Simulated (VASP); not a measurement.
# AgAu (Fm-3m) in VASP: settings compared

Aim: see how the results for AgAu move with the level of theory and the settings. Levels: PBEsol-based screened hybrid with 25 % exact exchange, HF, PBEsol. Tasks: single point.

Everything below comes from runs of VASP 6.6.1. Logs are shortened: lines on timing, memory, paths and dates and some standing lists are left out, and cuts for length are marked.

### Step 1. The cell of the first run

The structure is cubic, space group Fm-3m (No. 225). Conventional cell: a = 5.406 Å, b = 5.406 Å, c = 5.406 Å, α = 90.00°, β = 90.00°, γ = 90.00°. Ag (site symmetry m-3m) has 6 Au at 2.70 Å within 3.6 Å. Within 3.6 Å of Au (site symmetry m-3m) lie 6 Ag at 2.70 Å.

### Step 2. Single point, PBEsol-based screened hybrid with 25 % exact exchange

File POSCAR:

```
AgAu
1.0
    0.0000000000      2.7031262044      2.7031262044
    2.7031262044      0.0000000000      2.7031262044
    2.7031262044      2.7031262044      0.0000000000
Ag Au
1 1
Direct
    0.5000000000      0.5000000000      0.5000000000
    0.0000000000      0.0000000000      0.0000000000
```

File INCAR.step1:

```
PREC = Accurate ; ENCUT = 400
EDIFF = 1E-5 ; ISMEAR = -1
SIGMA = 0.05 ; LREAL = False
LASPH = True ; NELM = 120
ALGO = Normal ; ISIF = 2
LWAVE = True ; LCHARG = False
GGA = PE ; NBANDS = 18
GGA_COMPAT = False
```

File INCAR.step2:

```
PREC = Accurate ; ENCUT = 400
EDIFF = 1E-6 ; ISMEAR = -1
SIGMA = 0.05 ; LREAL = False
LASPH = True ; NELM = 120
ALGO = Normal ; ISIF = 2
LWAVE = False ; LCHARG = False
GGA = PS ; LHFCALC = True
AEXX = 0.25 ; HFSCREEN = 0.207
PRECFOCK = Normal ; ISTART = 1
NBANDS = 18 ; GGA_COMPAT = False
```

File KPOINTS:

```
Automatic mesh
0
Gamma
  5 5 5
```

Potentials or basis: VASP PAW PBE potentials, release 64 (Ag, Au).

Run with:

```sh
> cat potpaw_PBE.64/Ag/POTCAR potpaw_PBE.64/Au/POTCAR > POTCAR
> cp INCAR.step1 INCAR
> mpirun -np 1 vasp_std > vasp.out
> cp INCAR.step2 INCAR
> mpirun -np 1 vasp_std > vasp.out
```

OUTCAR:

```text
PREC = Accurate
   ENCUT = 400
   EDIFF = 1E-6
   ISMEAR = -1
   LREAL = False
   LASPH = True
   NELM = 120
   ISIF = 2
   GGA = PS
   LHFCALC = True
   AEXX = 0.25
   HFSCREEN = 0.207
   PRECFOCK = Normal
   ISTART = 1

 ion  position               nearest neighbor table
   1  0.500  0.500  0.500-   2 2.70   2 2.70   2 2.70   2 2.70   2 2.70   2 2.70
   2  0.000  0.000  0.000-   1 2.70   1 2.70   1 2.70   1 2.70   1 2.70   1 2.70

  LATTYP: Found a face centered cubic cell.
 ALAT       =     5.4062524088

  Lattice vectors:

 A1 = (   0.0000000000,   2.7031262044,   2.7031262044)
 A2 = (   2.7031262044,   0.0000000000,   2.7031262044)
 A3 = (   2.7031262044,   2.7031262044,   0.0000000000)

Analysis of symmetry for initial positions (statically):
=====================================================================
 Subroutine PRICEL returns:
 Original cell was already a primitive cell.

 Routine SETGRP: Setting up the symmetry group for a
 face centered cubic supercell.

 Subroutine GETGRP returns: Found 48 space group operations
 (whereof 48 operations were pure point group operations)
 out of a pool of 48 trial point group operations.

The static configuration has the point symmetry O_h .

Analysis of symmetry for dynamics (positions and initial velocities):
=====================================================================
 Subroutine PRICEL returns:
 Original cell was already a primitive cell.

 Routine SETGRP: Setting up the symmetry group for a
 face centered cubic supercell.

 Subroutine GETGRP returns: Found 48 space group operations
 (whereof 48 operations were pure point group operations)
 out of a pool of 48 trial point group operations.

The dynamic configuration has the point symmetry O_h .

 Subroutine INISYM returns: Found 48 space group operations
 (whereof 48 operations are pure point group operations),
 and found     1 'primitive' translations

----------------------------------------------------------------------------------------

                                     Primitive cell

  volume of cell :      39.5029

  direct lattice vectors                    reciprocal lattice vectors
     0.000000000  2.703126204  2.703126204    -0.184971016  0.184971016  0.184971016
     2.703126204  0.000000000  2.703126204     0.184971016 -0.184971016  0.184971016
     2.703126204  2.703126204  0.000000000     0.184971016  0.184971016 -0.184971016

  length of vectors
     3.822797739  3.822797739  3.822797739     0.320379197  0.320379197  0.320379197

  position of ions in fractional coordinates (direct lattice)
     0.500000000  0.500000000  0.500000000
     0.000000000  0.000000000  0.000000000

  ion indices of the primitive-cell ions
   primitive index   ion index
                 1           1
                 2           2

----------------------------------------------------------------------------------------

 KPOINTS: Automatic mesh

Automatic generation of k-mesh.
 Grid dimensions read from file:
 generate k-points for:    5    5    5

 Generating k-lattice:

  Cartesian coordinates                     Fractional coordinates (reciprocal lattice)
    -0.036994203  0.036994203  0.036994203     0.200000000  0.000000000  0.000000000
     0.036994203 -0.036994203  0.036994203     0.000000000  0.200000000  0.000000000
     0.036994203  0.036994203 -0.036994203     0.000000000  0.000000000  0.200000000

  Length of vectors
     0.064075839  0.064075839  0.064075839

  Shift w.r.t. Gamma in fractional coordinates (k-lattice)
     0.000000000  0.000000000  0.000000000

 Subroutine IBZKPT returns following result:
 ===========================================

 Found     10 irreducible k-points:

 Following reciprocal coordinates:
            Coordinates               Weight
  0.000000  0.000000  0.000000      1.000000
  0.200000  0.000000  0.000000      8.000000
  0.400000  0.000000  0.000000      8.000000
  0.200000  0.200000  0.000000      6.000000
  0.400000  0.200000  0.000000     24.000000
 -0.400000  0.200000  0.000000     24.000000
 -0.200000  0.200000  0.000000     12.000000
  0.400000  0.400000  0.000000      6.000000
 -0.400000  0.400000  0.000000     12.000000
 -0.400000  0.400000  0.200000     24.000000
   k-points           NKPTS =     10   k-points in BZ     NKDIM =    125   number of bands    NBANDS=     18
   number of dos      NEDOS =    301   number of ions     NIONS =      2
   total plane-waves  NPLWV =  21952
   dimension x,y,z NGX =    28 NGY =   28 NGZ =   28
   dimension x,y,z NGXF=    56 NGYF=   56 NGZF=   56
   ions per type =               1   1
   NGX,Y,Z   is equivalent  to a cutoff of  12.18, 12.18, 12.18 a.u.
   NGXF,Y,Z  is equivalent  to a cutoff of  24.35, 24.35, 24.35 a.u.
 SYSTEM =  unknown system
   PREC   = accura    normal or accurate (medium, high low for compatibility)
   ISTART =      1    job   : 0-new  1-cont  2-samecut
   ICHARG =      0    charge: 1-file 2-atom 10-const
   ISPIN  =      1    spin polarized calculation?
   LNONCOLLINEAR =      F non collinear calculations
   LSORBIT =      F    spin-orbit coupling
   LASPH  =      T    aspherical Exc in radial PAW
   ENCUT  =  400.0 eV  29.40 Ry    5.42 a.u.   6.23  6.23  6.23*2*pi/ulx,y,z
   NELM   =    120;   NELMIN=  2; NELMDL=  0     # of ELM steps
   EDIFF  = 0.1E-05   stopping-criterion for ELM
   LREAL  =      F    real-space projection
   EDIFFG = 0.1E-04   stopping-criterion for IOM
   NSW    =      0    number of steps for IOM
   IBRION =     -1    ionic relax: 0-MD 1-quasi-New 2-CG
   NFREE  =      0    steps in history (QN), initial steepest desc. (CG)
   ISIF   =      2    stress and relaxation
   ISYM   =      3    0-nonsym 1-usesym 2-fastsym
   POTIM  = 0.5000    time-step for ionic-motion
   TEBEG  =    0.0;   TEEND  =   0.0 temperature during run
   PSTRESS=    0.0 pullay stress
   NELECT =      22.0000    total number of electrons
   NUPDOWN=      -1.0000    fix difference up-down
   EMIN   =  10.00;   EMAX   =-10.00  energy-range for DOS
   EFERMI =   0.00;   METHOD = LEGACY
   ISMEAR =    -1;   SIGMA  =   0.05  broadening in eV -4-tet -1-fermi 0-gaus
   EFERMI_NEDOS =   21; number of points for ismear=-14 and -15
   IALGO  =     38    algorithm
   IMIX   =      1    mixing-type and parameters
     AMIX     =   0.40;   BMIX     =  1.00
     AMIX_MAG =   1.60;   BMIX_MAG =  1.00
  volume/ion in A,a.u.               =      19.75       133.29
  Fermi-wavevector in a.u.,A,eV,Ry     =   1.346913  2.545296 24.683328  1.814173
  Thomas-Fermi vector in A             =   2.474706
   LORBIT       =      0    0 simple, 1 ext, 2 COOP (PROOUT), +10 PAW based schemes
   GGA     = PS    functional components
   LHFCALC =     T    Hartree Fock is set to
   PRECFOCK=normal    Normal, Fast or Accurate (Low or Medium for compatibility)
   ENCUT4O =  -1.0   cutoff for four orbital integrals eV
   NKREDX  =     1    reduce k-point grid by
   NKREDY  =     1    reduce k-point grid by
   NKREDZ  =     1    reduce k-point grid by
   AEXX    =    0.2500 exact exchange contribution
   HFSCREEN=    0.2070 screening length (either q_TF or 0.3 A-1)
   HFSCREENC=   0.2070 screening length for correlation (either q_TF or 0.3 A-1)
   ENCUTFOCK=  -1.0 apply spherical cutoff to Coloumb kernel
   IVDW    =     0    specifies the selected vdW correction
   LEPSILON=     F    determine dielectric tensor
   LRPA    =     F    only Hartree local field effects (RPA)
 non-spin polarized calculation
  energy-cutoff  :      400.00
  volume of cell :       39.50
 maximum number of plane-waves:       728
 NGX is ok and might be reduce to    28
  NGX = 20; NGY = 20; NGZ = 20

 number of electron      22.0000004 magnetization

 Free energy of the ion-electron system (eV)
  ---------------------------------------------------
  ext. energy  EPLUGINS =         0.00000000
  ---------------------------------------------------
  free energy    TOTEN  =        -6.49435036 eV

  energy without entropy =       -6.48064308  energy(sigma->0) =       -6.48749672

 E-fermi :   6.4943     XC(G=0):  -9.5425

 val. band max:        5.2453638533   @ k =  -0.4000   0.4000   0.2000
 cond. band min:       6.4949653606   @ k =  -0.4000   0.2000   0.0000
 fundamental gap:      1.2496015073
 Fermi energy:         6.4943284786

 k-point     1 :       0.0000    0.0000    0.0000
  band No.  band energies     occupation
      1      -1.9426      2.00000
      2      -0.8040      2.00000
      3      -0.8040      2.00000
      4      -0.1679      2.00000
      5      -0.1679      2.00000
      6      -0.1679      2.00000
[... 10 lines left out ...]
     17      21.6059      0.00000
     18      21.6059      0.00000

 k-point     2 :       0.2000    0.0000    0.0000
  band No.  band energies     occupation
      1      -1.1259      2.00000
      2      -0.4629      2.00000
      3      -0.4629      2.00000
      4      -0.0546      2.00000
      5       0.1533      2.00000
      6       0.1533      2.00000
[... 10 lines left out ...]
     17      20.5384      0.00000
     18      20.5384      0.00000

 k-point     3 :       0.4000    0.0000    0.0000
  band No.  band energies     occupation
      1       0.3309      2.00000
      2       0.4789      2.00000
      3       0.4789      2.00000
      4       0.5019      2.00000
      5       0.9303      2.00000
      6       0.9303      2.00000
[... 10 lines left out ...]
     17      19.0257      0.00000
     18      19.0257      0.00000

 k-point     4 :       0.2000    0.2000    0.0000
  band No.  band energies     occupation
      1      -1.1397      2.00000
      2      -0.6717      2.00000
      3      -0.4104      2.00000
      4       0.2163      2.00000
      5       0.4436      2.00000
      6       0.4436      2.00000
[... 81 lines left out ...]
      4       0.6169      2.00000
      5       1.4572      2.00000
      6       1.4572      2.00000
[... 10 lines left out ...]
     17      24.4146      0.00000
     18      26.2778      0.00000

 k-point     9 :      -0.4000    0.4000    0.0000
  band No.  band energies     occupation
      1      -0.5095      2.00000
      2      -0.1380      2.00000
      3      -0.0970      2.00000
      4       0.5174      2.00000
      5       1.1579      2.00000
      6       1.4079      2.00000
[... 10 lines left out ...]
     17      23.8582      0.00000
     18      24.9096      0.00000

 k-point    10 :      -0.4000    0.4000    0.2000
  band No.  band energies     occupation
      1      -0.2883      2.00000
      2      -0.1335      2.00000
      3       0.2613      2.00000
      4       0.5819      2.00000
      5       1.1909      2.00000
      6       1.4244      2.00000
[... 10 lines left out ...]
     17      20.5412      0.00000
     18      24.1925      0.00000

------------------------ aborting loop because EDIFF is reached ----------------------------------------

  FORCE on cell =-STRESS in cart. coord.  units (eV):
  Direction    XX          YY          ZZ          XY          YZ          ZX
  --------------------------------------------------------------------------------------
  -------------------------------------------------------------------------------------
  Total       -0.0363893     -0.0363893     -0.0363893     -0.0000000     -0.0000000      0.0000000
  in kB       -1.4758931     -1.4758931     -1.4758931     -0.0000000     -0.0000000      0.0000000
  external PRESSURE =      -1.4758931 kB  Pullay stress =       0.0000000 kB

 VOLUME and BASIS-vectors are now :
 -----------------------------------------------------------------------------
  energy-cutoff  :      400.00
  volume of cell :       39.50
      direct lattice vectors                 reciprocal lattice vectors
     0.000000000  2.703126204  2.703126204    -0.184971016  0.184971016  0.184971016
     2.703126204  0.000000000  2.703126204     0.184971016 -0.184971016  0.184971016
     2.703126204  2.703126204  0.000000000     0.184971016  0.184971016 -0.184971016

 POSITION                                       TOTAL-FORCE (eV/Angst)
 -----------------------------------------------------------------------------------
      2.70313      2.70313      2.70313         0.000000      0.000000      0.000000
      0.00000      0.00000      0.00000        -0.000000     -0.000000      0.000000
 -----------------------------------------------------------------------------------
    total drift:                               -0.000011     -0.000010     -0.000013

  FREE ENERGIE OF THE ION-ELECTRON SYSTEM (eV)
  ---------------------------------------------------
  free  energy   TOTEN  =        -6.4943503573 eV

  energy  without entropy=       -6.4806430791  energy(sigma->0) =       -6.48749672
```

Run time: 28 min. Hardware: 1 thread of Oxide Virtual Turin-like, shared host; peak memory 0.23 GiB.

What came out:

```
Free energy            : -6.4944 eV
Pressure               : -0.1 GPa
Band gap on the k mesh : zero (bands 11 and 12 overlap by 0.29 eV)
```

Levels at points of the mesh, in eV from the Fermi level:
| k point | band 7 | band 8 | band 9 | band 10 | band 11 | band 12 | band 13 | band 14 | band 15 | band 16 |
| --- | --- | --- | --- | --- | --- | --- | --- | --- | --- | --- |
| (0.00, 0.00, 0.00) | -3.29 | -3.29 | -3.29 | -1.93 | -1.93 | 9.47 | 9.47 | 9.47 | 10.59 | 15.11 |

Caveat: the k points lie up to 0.40 Å⁻¹ apart; the PAW data sets were made with another functional, which shifts forces and pressure a little; spin-orbit coupling is left out, which moves the levels of the heavy elements.

### Step 3. Single point, HF

This run uses another cell than the first one, of 25.00 Å³/atom.

File POSCAR:

```
AgAu
1.0
    0.0000000000      2.9239034477      2.9239034477
    2.9239034477      0.0000000000      2.9239034477
    2.9239034477      2.9239034477      0.0000000000
Ag Au
1 1
Direct
    0.5000000000      0.5000000000      0.5000000000
    0.0000000000      0.0000000000      0.0000000000
```

File INCAR.step1:

```
SYSTEM = AgAu
  PREC = Accurate
  ENCUT = 400
  EDIFF = 1E-5
  ISMEAR = -1
  SIGMA = 0.05
  LREAL = .FALSE.
  LASPH = .TRUE.
  NELM = 120
  ALGO = Normal
  ISIF = 2
  LWAVE = .TRUE.
  NBANDS = 18
  GGA = PE
  GGA_COMPAT = .FALSE.
```

File INCAR.step2:

```
SYSTEM = AgAu
  PREC = Accurate
  ENCUT = 400
  EDIFF = 1E-6
  ISMEAR = -1
  SIGMA = 0.05
  LREAL = .FALSE.
  LASPH = .TRUE.
  NELM = 120
  ALGO = Normal
  ISIF = 2
  LWAVE = .FALSE.
  LCHARG = .TRUE.
  GGA = PE
  LHFCALC = .TRUE.
  AEXX = 1.0
  ALDAC = 0.0
  AGGAC = 0.0
  PRECFOCK = Normal
  LELF = .TRUE.
  LVHAR = .TRUE.
  NBANDS = 18
  ISTART = 1
  GGA_COMPAT = .FALSE.
```

File KPOINTS:

```
regular mesh
0
G
  5 5 5
  0 0 0
```

Potentials or basis: VASP PAW PBE potentials, release 64 (Ag, Au).

Run with:

```sh
> cat potpaw_PBE.64/Ag/POTCAR potpaw_PBE.64/Au/POTCAR > POTCAR
> cp INCAR.step1 INCAR
> mpirun -np 1 vasp_std > vasp.out
> cp INCAR.step2 INCAR
> mpirun -np 1 vasp_std > vasp.out
```

Run time: 48 min. Hardware: 1 thread of Oxide Virtual Turin-like, shared host; peak memory 0.15 GiB.

Results (log left out):

```
Free energy            : -6.5186 eV
Pressure               : -0.6 GPa
Band gap on the k mesh : zero (bands 11 and 12 overlap by 1.59 eV)
```

Levels at points of the mesh, in eV from the Fermi level:
| k point | band 9 | band 10 | band 11 | band 12 | band 13 | band 14 |
| --- | --- | --- | --- | --- | --- | --- |
| (0.00, 0.00, 0.00) | -9.02 | -7.75 | -7.75 | 11.78 | 11.78 | 11.78 |

Caveat: the k points lie up to 0.37 Å⁻¹ apart, too coarse for converged energies and pressures of a metal; the PAW data sets were made with another functional, which shifts forces and pressure a little; spin-orbit coupling is left out, which moves the levels of the heavy elements.

[end of part 1 of 3]

The gap in the log of VASP goes by the Fermi energy; the results here count the filled bands.